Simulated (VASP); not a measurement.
# BaReO3 (Pm-3m) in VASP: a series of runs, part 2 of 2

VASP 6.6.1.

## (3) Single point, PBEsol

This run uses another cell than the first one, of 12.74 Å³/atom, 1.044 times its volume.

Input file INCAR:

```
PREC = Accurate ; ENCUT = 520
EDIFF = 1E-6 ; ISMEAR = -1
SIGMA = 0.1 ; LREAL = F
LASPH = T ; NELM = 80
ALGO = Normal ; ISIF = 2
LWAVE = F ; LCHARG = F
GGA = PS ; NBANDS = 26
```

Input file KPOINTS:

```
Automatic mesh
0
Gamma
  6 6 6
```

Input file POSCAR:

```
BaReO3
1.0
    3.9934893668      0.0000000000      0.0000000000
    0.0000000000      3.9934893668      0.0000000000
    0.0000000000      0.0000000000      3.9934893668
Ba Re O
1 1 3
Direct
    0.0000000000      0.0000000000      0.0000000000
    0.5000000000      0.5000000000      0.5000000000
    0.5000000000      0.5000000000      0.0000000000
    0.5000000000      0.0000000000      0.5000000000
    0.0000000000      0.5000000000      0.5000000000
```

Potentials or basis: VASP PAW PBE potentials, release 64 (Ba_sv, Re, O).

Command:

```console
cat potpaw_PBE.64/Ba_sv/POTCAR potpaw_PBE.64/Re/POTCAR potpaw_PBE.64/O/POTCAR > POTCAR
mpirun -np 1 vasp_std > vasp.out
```

OUTCAR:

```text
PREC = Accurate
   ENCUT = 520
   EDIFF = 1E-6
   ISMEAR = -1
   LREAL = F
   LASPH = T
   NELM = 80
   ISIF = 2
   GGA = PS

 ion  position               nearest neighbor table
   1  0.000  0.000  0.000-   3 2.82   4 2.82   5 2.82   4 2.82   5 2.82   3 2.82   5 2.82   5 2.82
                             3 2.82   4 2.82   4 2.82   3 2.82   2 3.46   2 3.46   2 3.46   2 3.46
   2  0.500  0.500  0.500-   3 2.00   4 2.00   5 2.00   3 2.00   4 2.00   5 2.00   1 3.46   1 3.46
                             1 3.46   1 3.46   1 3.46   1 3.46   1 3.46   1 3.46
   3  0.500  0.500  0.000-   2 2.00   2 2.00   1 2.82   1 2.82   1 2.82   1 2.82
   4  0.500  0.000  0.500-   2 2.00   2 2.00   1 2.82   1 2.82   1 2.82   1 2.82
   5  0.000  0.500  0.500-   2 2.00   2 2.00   1 2.82   1 2.82   1 2.82   1 2.82

  LATTYP: Found a simple cubic cell.
 ALAT       =     3.9934893668

  Lattice vectors:

 A1 = (   3.9934893668,   0.0000000000,   0.0000000000)
 A2 = (   0.0000000000,   3.9934893668,   0.0000000000)
 A3 = (   0.0000000000,   0.0000000000,   3.9934893668)

Analysis of symmetry for initial positions (statically):
=====================================================================
 Subroutine PRICEL returns:
 Original cell was already a primitive cell.

 Routine SETGRP: Setting up the symmetry group for a
 simple cubic supercell.

 Subroutine GETGRP returns: Found 48 space group operations
 (whereof 48 operations were pure point group operations)
 out of a pool of 48 trial point group operations.

The static configuration has the point symmetry O_h .

Analysis of symmetry for dynamics (positions and initial velocities):
=====================================================================
 Subroutine PRICEL returns:
 Original cell was already a primitive cell.

 Routine SETGRP: Setting up the symmetry group for a
 simple cubic supercell.

 Subroutine GETGRP returns: Found 48 space group operations
 (whereof 48 operations were pure point group operations)
 out of a pool of 48 trial point group operations.

[... 122 lines left out ...]
  volume/ion in A,a.u.               =      12.74        85.96
  Fermi-wavevector in a.u.,A,eV,Ry     =   1.340947  2.534023 24.465168  1.798139
  Thomas-Fermi vector in A             =   2.469220
   LORBIT       =      0    0 simple, 1 ext, 2 COOP (PROOUT), +10 PAW based schemes
   GGA     = PS    functional components
   LHFCALC =     F    Hartree Fock is set to
   AEXX    =    0.0000 exact exchange contribution
   IVDW    =     0    specifies the selected vdW correction
   LEPSILON=     F    determine dielectric tensor
   LRPA    =     F    only Hartree local field effects (RPA)
 non-spin polarized calculation
  energy-cutoff  :      520.00
  volume of cell :       63.69
 maximum number of plane-waves:      1743
 NGX is ok and might be reduce to    30
   NGX = 15   NGY = 15   NGZ = 15

 number of electron      34.9999982 magnetization

 Free energy of the ion-electron system (eV)
  ---------------------------------------------------
  ext. energy  EPLUGINS =         0.00000000
  ---------------------------------------------------
  free energy    TOTEN  =       -41.34156872 eV

  energy without entropy =      -41.24030367  energy(sigma->0) =      -41.29093619

 E-fermi :   6.3728     XC(G=0): -11.8787

 val. band max:        6.3171382418   @ k =   0.3333   0.3333   0.1667
 cond. band min:       6.4168124466   @ k =   0.3333   0.3333   0.1667
 fundamental gap:      0.0996742048
 Fermi energy:         6.3727786476

 k-point     1 :       0.0000    0.0000    0.0000
  band No.  band energies     occupation
      1     -21.4802      2.00000
      2     -14.3284      2.00000
      3     -13.6611      2.00000
      4     -13.6611      2.00000
      5      -6.6805      2.00000
      6      -6.6805      2.00000
[... 569 lines left out ...]
     25      13.5958      0.00000
     26      13.6035      0.00000

------------------------ aborting loop because EDIFF is reached ----------------------------------------

  FORCE on cell =-STRESS in cart. coord.  units (eV):
  Direction    XX          YY          ZZ          XY          YZ          ZX
  --------------------------------------------------------------------------------------
  -------------------------------------------------------------------------------------
  Total        1.6189159      1.6189159      1.6189159      0.0000000      0.0000000     -0.0000000
  in kB       40.7265182     40.7265182     40.7265182      0.0000000      0.0000000     -0.0000000
  external PRESSURE =      40.7265182 kB  Pullay stress =       0.0000000 kB

 VOLUME and BASIS-vectors are now :
 -----------------------------------------------------------------------------
  energy-cutoff  :      520.00
  volume of cell :       63.69
      direct lattice vectors                 reciprocal lattice vectors
     3.993489367  0.000000000  0.000000000     0.250407578  0.000000000  0.000000000
     0.000000000  3.993489367  0.000000000     0.000000000  0.250407578  0.000000000
     0.000000000  0.000000000  3.993489367     0.000000000  0.000000000  0.250407578

 POSITION                                       TOTAL-FORCE (eV/Angst)
 -----------------------------------------------------------------------------------
      0.00000      0.00000      0.00000         0.000000      0.000000      0.000000
      1.99674      1.99674      1.99674         0.000000      0.000000      0.000000
      1.99674      1.99674      0.00000         0.000000      0.000000      0.000000
      1.99674      0.00000      1.99674         0.000000      0.000000      0.000000
      0.00000      1.99674      1.99674         0.000000      0.000000      0.000000
 -----------------------------------------------------------------------------------
    total drift:                                0.000000      0.000000     -0.000000

  FREE ENERGIE OF THE ION-ELECTRON SYSTEM (eV)
  ---------------------------------------------------
  free  energy   TOTEN  =       -41.3415687164 eV

  energy  without entropy=      -41.2403036677  energy(sigma->0) =      -41.29093619
```

stdout:

```text
POSCAR found type information on POSCAR BaReO
 POSCAR found :  3 types and       5 ions
 scaLAPACK will be used
 -----------------------------------------------------------------------------
|                                                                             |
|                                                                             |
|     You enforced a specific xc type in the INCAR file but a different       |
|     I HOPE YOU KNOW WHAT YOU ARE DOING!                                     |
|                                                                             |
 -----------------------------------------------------------------------------

 LDA part: xc-table for (Slater+PW92), standard interpolation
 POSCAR, INCAR and KPOINTS ok, starting setup
 FFT: planning ... GRIDC
 FFT: planning ... GRID_SOFT
 FFT: planning ... GRID
 WAVECAR not read
 entering main loop
```

Run time: 16 s. Hardware: 1 thread of Intel Xeon 6975P-C (Granite Rapids), shared host; peak memory 0.19 GiB.

Results:

| Item | Value |
| --- | --- |
| Free energy | -41.3416 eV |
| Pressure | 4.1 GPa |

Caveat: the PAW data sets were made with another functional, which shifts forces and pressure a little; spin-orbit coupling is left out, which moves the levels of the heavy elements; an odd number of electrons without spin polarisation forces a metal; a magnetic or distorted state may lie lower.

## (4) Relaxation of cell and atoms, PBEsol

This run uses another cell than the first one, of 13.43 Å³/atom, 1.101 times its volume.

Input file INCAR:

```
SYSTEM = BaReO3
  PREC = Accurate
  ENCUT = 600
  EDIFF = 1E-7
  ISMEAR = -1
  SIGMA = 0.1
  LREAL = .FALSE.
  LASPH = .TRUE.
  NELM = 80
  ALGO = Normal
  ISIF = 3
  LWAVE = .FALSE.
  LCHARG = .FALSE.
  GGA = PS
  IBRION = 2
  NSW = 100
  EDIFFG = -0.005
```

Input file KPOINTS:

```
regular mesh
0
G
  6 6 6
  0 0 0
```

Edit POSCAR of step 3 so:

```diff
@@ -2,5 +2,5 @@
 1.0
-    3.9934893668      0.0000000000      0.0000000000
-    0.0000000000      3.9934893668      0.0000000000
-    0.0000000000      0.0000000000      3.9934893668
+    4.0647320000      0.0000000000      0.0000000000
+    0.0000000000      4.0647320000      0.0000000000
+    0.0000000000      0.0000000000      4.0647320000
 Ba Re O
```

Command:

```console
cat potpaw_PBE.64/Ba_sv/POTCAR potpaw_PBE.64/Re/POTCAR potpaw_PBE.64/O/POTCAR > POTCAR
mpirun -np 1 vasp_std > vasp.out
```

Run time: 37 s. Hardware: 1 thread of Intel Xeon 6975P-C (Granite Rapids), shared host; peak memory 0.21 GiB.

Results (log left out):

```yaml
Free_energy: -41.3700 eV
Relaxed_volume: 12.96 Å³/atom
Relaxed_cell: a = 4.017 Å, b = 4.017 Å, c = 4.017 Å, α = 90.00°, β = 90.00°, γ = 90.00°
Space_group_after_relaxing_to_0.05_Å: Pm-3m (No. 221)
Energy_gained_by_relaxing: 10.2 meV/atom
Ionic_steps: 4
Pressure_after_relaxing: 0.1 GPa
```

The path:
| step | energy change (eV) | largest force (eV/Å) | pressure (GPa) | volume (Å³) |
| --- | --- | --- | --- | --- |
| 1 | 0.0000 | 0.0000 | -6.80 | 67.16 |
| 2 | 0.0535 | 0.0000 | 11.44 | 61.77 |
| 3 | -0.0510 | 0.0000 | -0.08 | 64.86 |
| 4 | -0.0510 | 0.0000 | 0.06 | 64.82 |

Final structure:
```
CELL_PARAMETERS angstrom
4.01694 0.00000 0.00000
0.00000 4.01694 0.00000
0.00000 0.00000 4.01694
ATOMIC_POSITIONS crystal
Ba 0.00000 0.00000 0.00000
Re 0.50000 0.50000 0.50000
O 0.50000 0.50000 0.00000
O 0.50000 0.00000 0.50000
O 0.00000 0.50000 0.50000
```

Levels at points of the mesh, in eV from the Fermi level:
```
           k point  band 15  band 16  band 17  band 18  band 19  band 20
(0.00, 0.00, 0.00)    -3.67    -3.67    -2.56    -2.56    -2.56     1.24
(0.50, 0.00, 0.00)    -4.27    -4.27    -2.36     0.32     0.32     1.25
(0.50, 0.50, 0.00)    -4.23    -3.44     0.34     0.34     1.10     2.11
(0.50, 0.50, 0.50)    -3.35    -3.35     1.48     1.48     1.48     3.34
```

Caveat: the PAW data sets were made with another functional, which shifts forces and pressure a little; spin-orbit coupling is left out, which moves the levels of the heavy elements; an odd number of electrons without spin polarisation forces a metal; a magnetic or distorted state may lie lower.

## (5) Relaxation of cell and atoms, PBEsol, target pressure 10 GPa, at which the enthalpy is minimised

This run uses another cell than the first one, of 13.43 Å³/atom, 1.101 times its volume.

Input file INCAR:

```
SYSTEM = BaReO3
PREC     = Accurate       ! precision mode
ENCUT    = 600            ! plane-wave cutoff, eV
EDIFF    = 1E-6           ! SCF threshold, eV
ISMEAR   = -1             ! smearing method
SIGMA    = 0.1            ! smearing width, eV
LREAL    = .FALSE.        ! projectors in reciprocal space
LASPH    = .TRUE.         ! aspherical terms in the spheres
NELM     = 60             ! most SCF steps
ALGO     = Normal         ! electronic algorithm
ISIF     = 3              ! what is computed and relaxed
LWAVE    = .FALSE.        ! write WAVECAR
LCHARG   = .FALSE.        ! write CHGCAR
GGA      = PS             ! functional
IBRION   = 2              ! ionic algorithm
NSW      = 100            ! ionic steps
EDIFFG   = -0.005         ! ionic threshold
PSTRESS  = 100.0
```

Input file KPOINTS:

```
Automatic mesh
0
G
  6 6 6
  0 0 0
```

POSCAR is that of step 4.

Command:

```console
cat potpaw_PBE.64/Ba_sv/POTCAR potpaw_PBE.64/Re/POTCAR potpaw_PBE.64/O/POTCAR > POTCAR
mpirun -np 1 vasp_std > vasp.out
```

Run time: 53 s. Hardware: 1 thread of Intel Xeon 6975P-C (Granite Rapids), shared host; peak memory 0.22 GiB.

Results (log left out):

```yaml
Free_energy: -41.2885 eV
Relaxed_volume: 12.42 Å³/atom
Relaxed_cell: a = 3.960 Å, b = 3.960 Å, c = 3.960 Å, α = 90.00°, β = 90.00°, γ = 90.00°
Space_group_after_relaxing_to_0.05_Å: Pm-3m (No. 221)
Energy_change_on_relaxing_the_enthalpy_is_what_falls: +6.1 meV/atom
Ionic_steps: 7
Pressure_after_relaxing: 10.0 GPa
```

The path:
```csv
step,energy change (eV),largest force (eV/Å),pressure (GPa),volume (Å³)
1,0.0000,0.0000,-6.79,67.16
2,1.4945,0.0000,55.96,54.38
3,0.0189,0.0000,9.21,62.31
4,0.0284,0.0000,9.86,62.15
5,0.0345,0.0000,10.27,62.05
6,0.0245,0.0000,9.59,62.21
7,0.0305,0.0000,10.00,62.11
```

Final structure:
```yaml
crystal:
  lattice:
    - [3.96027, 0.00000, 0.00000]
    - [0.00000, 3.96027, 0.00000]
    - [0.00000, 0.00000, 3.96027]
  atoms:
    - { symbol: Ba, position: [0.00000, 0.00000, 0.00000] }
    - { symbol: Re, position: [0.50000, 0.50000, 0.50000] }
    - { symbol: O, position: [0.50000, 0.50000, 0.00000] }
    - { symbol: O, position: [0.50000, 0.00000, 0.50000] }
    - { symbol: O, position: [0.00000, 0.50000, 0.50000] }
```

Levels at points of the mesh, in eV from the Fermi level:
```csv
k point,band 15,band 16,band 17,band 18,band 19,band 20
"(0.00, 0.00, 0.00)",-3.84,-3.84,-2.72,-2.72,-2.72,1.43
"(0.50, 0.00, 0.00)",-4.49,-4.49,-2.51,0.35,0.35,1.45
"(0.50, 0.50, 0.00)",-4.41,-3.65,0.38,0.38,1.17,2.38
"(0.50, 0.50, 0.50)",-3.56,-3.56,1.60,1.60,1.60,3.33
```

Caveat: the cell is relaxed towards a set pressure, so the enthalpy falls and the energy may rise; the PAW data sets were made with another functional, which shifts forces and pressure a little; spin-orbit coupling is left out, which moves the levels of the heavy elements; an odd number of electrons without spin polarisation forces a metal; a magnetic or distorted state may lie lower.

## (6) Relaxation of cell and atoms, PBEsol, target pressure 20 GPa, at which the enthalpy is minimised

This run uses another cell than the first one, of 13.43 Å³/atom, 1.101 times its volume.

Input file INCAR:

```
ALGO = Normal ; EDIFF = 1E-7
EDIFFG = -0.005 ; ENCUT = 600
GGA = PS ; IBRION = 2
ISIF = 3 ; ISMEAR = -1
LASPH = T ; LCHARG = F
LREAL = F ; LWAVE = F
NELM = 100 ; NSW = 100
PREC = Accurate ; PSTRESS = 200.0
SIGMA = 0.1
```

Input file KPOINTS:

```
k-points
0
Gamma
  6 6 6
```

POSCAR is that of step 5.

Potentials or basis: VASP PAW PBE potentials, release 64 (Ba_sv, Re, O).

Command:

```console
cat potpaw_PBE.64/Ba_sv/POTCAR potpaw_PBE.64/Re/POTCAR potpaw_PBE.64/O/POTCAR > POTCAR
mpirun -np 1 vasp_std > vasp.out
```

Run time: 48 s. Hardware: 1 thread of Intel Xeon 6975P-C (Granite Rapids), shared host; peak memory 0.21 GiB.

Results (log left out):

```yaml
Free_energy: -41.0856 eV
Relaxed_volume: 11.98 Å³/atom
Relaxed_cell: a = 3.913 Å, b = 3.913 Å, c = 3.913 Å, α = 90.00°, β = 90.00°, γ = 90.00°
Space_group_after_relaxing_to_0.05_Å: Pm-3m (No. 221)
Energy_change_on_relaxing_the_enthalpy_is_what_falls: +46.7 meV/atom
Ionic_steps: 5
Pressure_after_relaxing: 20.0 GPa
```

Step by step:
```csv
step,energy change (eV),largest force (eV/Å),pressure (GPa),volume (Å³)
1,0.0000,0.0000,-6.80,67.16
2,5.3370,0.0000,133.65,47.60
3,0.1713,0.0000,17.39,60.45
4,0.2163,0.0000,19.31,60.06
5,0.2334,0.0000,20.00,59.92
```

Final structure:
```xyz
5
Lattice="3.9131 0.0000 0.0000 0.0000 3.9131 0.0000 0.0000 0.0000 3.9131" Properties=species:S:1:pos:R:3 pbc="T T T"
Ba    0.0000    0.0000    0.0000
Re    1.9566    1.9566    1.9566
O     1.9566    1.9566    0.0000
O     1.9566    0.0000    1.9566
O     0.0000    1.9566    1.9566
```

Levels at points of the mesh, in eV from the Fermi level:
```csv
k point,band 14,band 15,band 16,band 17,band 18,band 19,band 20,band 21
"(0.00, 0.00, 0.00)",-3.98,-3.98,-3.98,-2.87,-2.87,-2.87,1.48,1.48
"(0.50, 0.00, 0.00)",-5.82,-4.67,-4.67,-2.64,0.38,0.38,1.63,3.79
"(0.50, 0.50, 0.00)",-4.55,-4.55,-3.83,0.41,0.41,1.22,2.63,4.74
"(0.50, 0.50, 0.50)",-3.74,-3.74,-3.74,1.71,1.71,1.71,3.33,3.33
```

Caveat: the cell is relaxed towards a set pressure, so the enthalpy falls and the energy may rise; the PAW data sets were made with another functional, which shifts forces and pressure a little; spin-orbit coupling is left out, which moves the levels of the heavy elements; an odd number of electrons without spin polarisation forces a metal; a magnetic or distorted state may lie lower.

## (7) Overview

| task | cell | cutoff (eV) | gap on the mesh (eV) | pressure (GPa) |
| --- | --- | --- | --- | --- |
| single point | a = 3.936 Å, 5 atoms | 520 | none | 15.1 |
| single point | a = 3.993 Å, 5 atoms | 520 | none | 4.1 |
| relaxation of cell and atoms | relaxed from a = 4.065 Å, 5 atoms | 600 | none | 0.1 |
| relaxation of cell and atoms | relaxed to 10 GPa from a = 4.065 Å, 5 atoms | 600 | none | 10.0 |
| relaxation of cell and atoms | relaxed to 20 GPa from a = 4.065 Å, 5 atoms | 600 | none | 20.0 |

Alike in all rows: level PBEsol; potentials or basis VASP PAW PBE potentials, release 64 (Ba_sv, Re, O); no spin polarisation; k mesh 6 × 6 × 6; smearing fermi-dirac 0.1 eV.

Caveats: the PAW data sets were made with another functional, which shifts forces and pressure a little; spin-orbit coupling is left out, which moves the levels of the heavy elements; an odd number of electrons without spin polarisation forces a metal; a magnetic or distorted state may lie lower; the cell is relaxed towards a set pressure, so the enthalpy falls and the energy may rise (some runs).

Absolute energies hang on the potentials; compare differences alone.
